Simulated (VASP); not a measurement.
# Si in VASP: notebook, part 2 of 2

VASP 6.6.1. Earlier steps stand in the parts before.

**4. Single point, PBEsol**

INCAR reads:

```
PREC     = Accurate       # precision mode
ENCUT    = 520            # plane-wave cutoff, eV
EDIFF    = 1E-6           # SCF threshold, eV
ISMEAR   = 0              # smearing method
SIGMA    = 0.05           # smearing width, eV
LREAL    = False          # projectors in reciprocal space
LASPH    = True           # aspherical terms in the spheres
NELM     = 80             # most SCF steps
ALGO     = Normal         # electronic algorithm
ISIF     = 2              # what is computed and relaxed
LWAVE    = False          # write WAVECAR
LCHARG   = True           # write CHGCAR
LDIPOL   = True         
IDIPOL   = 3            
DIPOL    = 0.5 0.5 0.500
GGA      = PS             # functional
LELF     = True           # ELF
LVHAR    = True         
LVACPOTAV= True         
NBANDS   = 26             # bands
```

KPOINTS reads:

```
Automatic mesh
0
Gamma
  9 9 1
```

POSCAR reads:

```
Si
1.0
    3.8417168318      0.0000000000      0.0000000000
   -1.9208584159      3.3270243705      0.0000000000
    0.0000000000      0.0000000000     25.1944331387
Si
8
Direct
    0.3333333333      0.6666666667      0.3025290312
    0.0000000000      0.0000000000      0.3280945621
    0.0000000000      0.0000000000      0.4226693165
    0.6666666667      0.3333333333      0.4531325787
    0.6666666667      0.3333333333      0.5468674232
    0.3333333333      0.6666666667      0.5773306875
    0.3333333333      0.6666666667      0.6719054325
    0.0000000000      0.0000000000      0.6974709683
```

Potentials or basis: VASP PAW PBE potentials, release 64 (Si).

The run is started by

```bash
> cat potpaw_PBE.64/Si/POTCAR > POTCAR
> mpirun -np 1 vasp_std > vasp.out
```

OUTCAR:

```text
PREC = Accurate
   ENCUT = 520
   EDIFF = 1E-6
   ISMEAR = 0
   LREAL = False
   LASPH = True
   NELM = 80
   ISIF = 2
   GGA = PS

 ion  position               nearest neighbor table
   1  0.333  0.667  0.303-   2 2.31   2 2.31   2 2.31
   2  0.000  0.000  0.328-   1 2.31   1 2.31   1 2.31   3 2.38
   3  0.000  0.000  0.423-   4 2.35   4 2.35   4 2.35   2 2.38
   4  0.667  0.333  0.453-   3 2.35   3 2.35   3 2.35   5 2.36
   5  0.667  0.333  0.547-   6 2.35   6 2.35   6 2.35   4 2.36
   6  0.333  0.667  0.577-   5 2.35   5 2.35   5 2.35   7 2.38
   7  0.333  0.667  0.672-   8 2.31   8 2.31   8 2.31   6 2.38
   8  0.000  0.000  0.697-   7 2.31   7 2.31   7 2.31

  LATTYP: Found a hexagonal cell.
 ALAT       =     3.8417168318
 C/A-ratio  =     6.5581182169

  Lattice vectors:

 A1 = (   3.8417168318,   0.0000000000,   0.0000000000)
 A2 = (  -1.9208584159,   3.3270243705,   0.0000000000)
 A3 = (   0.0000000000,   0.0000000000,  25.1944331387)

Analysis of symmetry for initial positions (statically):
=====================================================================
 Subroutine PRICEL returns:
 Original cell was already a primitive cell.

 Routine SETGRP: Setting up the symmetry group for a
[... 185 lines left out ...]
      5      -5.7802      2.00000
      6      -4.1168      2.00000
[... 337 lines left out ...]
     25       6.1964      0.00000
     26       6.2141      0.00000

------------------------ aborting loop because EDIFF is reached ----------------------------------------

  FORCE on cell =-STRESS in cart. coord.  units (eV):
  Direction    XX          YY          ZZ          XY          YZ          ZX
  --------------------------------------------------------------------------------------
  -------------------------------------------------------------------------------------
  Total        0.9849110      0.9849110     -0.0463370     -0.0000000      0.0000000      0.0000000
  in kB        4.9002884      4.9002884     -0.2305432     -0.0000000      0.0000000      0.0000000
  external PRESSURE =       3.1900112 kB  Pullay stress =       0.0000000 kB

 VOLUME and BASIS-vectors are now :
 -----------------------------------------------------------------------------
  energy-cutoff  :      520.00
  volume of cell :      322.02
      direct lattice vectors                 reciprocal lattice vectors
     3.841716832  0.000000000  0.000000000     0.260300289  0.150284442  0.000000000
    -1.920858416  3.327024371  0.000000000     0.000000000  0.300568883  0.000000000
     0.000000000  0.000000000 25.194433139     0.000000000  0.000000000  0.039691308

 POSITION                                       TOTAL-FORCE (eV/Angst)
 -----------------------------------------------------------------------------------
     -0.00000      2.21802      7.62205         0.000000      0.000000      0.001465
      0.00000      0.00000      8.26616        -0.000000      0.000000      0.005474
      0.00000      0.00000     10.64891         0.000000      0.000000     -0.012872
      1.92086      1.10901     11.41642         0.000000      0.000000      0.009503
      1.92086      1.10901     13.77801        -0.000000      0.000000     -0.009503
     -0.00000      2.21802     14.54552        -0.000000     -0.000000      0.012872
     -0.00000      2.21802     16.92828         0.000000     -0.000000     -0.005474
      0.00000      0.00000     17.57239        -0.000000     -0.000000     -0.001465
 -----------------------------------------------------------------------------------
    total drift:                                0.000000     -0.000000      0.000001

  FREE ENERGIE OF THE ION-ELECTRON SYSTEM (eV)
  ---------------------------------------------------
  free  energy   TOTEN  =       -43.3019687032 eV

  energy  without entropy=      -43.2846349118  energy(sigma->0) =      -43.29330181

 vacuum level on the upper side and lower side of the slab         5.252         5.252
```

OSZICAR:

```text
N       E                     dE             d eps       ncg     rms          rms(c)
DAV:   1     0.120524057270E+03    0.12052E+03   -0.10695E+04   624   0.925E+02
DAV:   2    -0.339657166705E+02   -0.15449E+03   -0.14441E+03   874   0.156E+02
DAV:   3    -0.439704280589E+02   -0.10005E+02   -0.97730E+01   778   0.392E+01
[... 14 lines left out ...]
DAV:  18    -0.433019202832E+02   -0.72332E-04   -0.36305E-06   642   0.402E-03    0.127E-03
DAV:  19    -0.433019530104E+02   -0.32727E-04   -0.29777E-06   694   0.286E-03    0.532E-04
DAV:  20    -0.433019644433E+02   -0.11433E-04   -0.90582E-07   678   0.162E-03    0.408E-04
DAV:  21    -0.433019680269E+02   -0.35835E-05   -0.30254E-07   630   0.873E-04    0.110E-04
DAV:  22    -0.433019687032E+02   -0.67635E-06   -0.37675E-08   518   0.425E-04
   1 F= -.43301969E+02 E0= -.43293302E+02  d E =-.173338E-01
```

stdout:

```text
POSCAR found type information on POSCAR Si
 POSCAR found :  1 types and       8 ions
 scaLAPACK will be used
 -----------------------------------------------------------------------------
|                                                                             |
[... 23 lines left out ...]
|     field-free region was found. Please increase the size of  your cell     |
|     in the dimension of the dipole correction to obtain accurate            |
|     workfunction values.                                                    |
|                                                                             |
 -----------------------------------------------------------------------------
```

It took 2.2 min on 1 thread of Intel Xeon Platinum 8488C (Sapphire Rapids), shared host; peak memory 0.43 GiB.

What came out:

```
Free energy            : -43.3020 eV
Largest force          : 0.013 eV/Å
Band gap on the k mesh : zero (band 16 reaches 0.67 eV, above the bottom of band 17 at 0.33 eV)
```

Forces on the atoms (eV/Å):
```
Si   0.000  0.000  0.001
Si   0.000  0.000  0.005
Si   0.000  0.000 -0.013
Si   0.000  0.000  0.010
Si   0.000  0.000 -0.010
Si   0.000  0.000  0.013
Si   0.000  0.000 -0.005
Si   0.000  0.000 -0.001
```

Levels at points of the mesh, in eV from the Fermi level:
| k point | band 13 | band 14 | band 15 | band 16 | band 17 | band 18 | band 19 | band 20 |
| --- | --- | --- | --- | --- | --- | --- | --- | --- |
| (0.00, 0.00, 0.00) | -0.70 | -0.33 | -0.33 | -0.16 | 0.81 | 1.44 | 1.75 | 2.49 |

Caveat: the PAW data sets were made with another functional, which shifts forces and pressure a little.
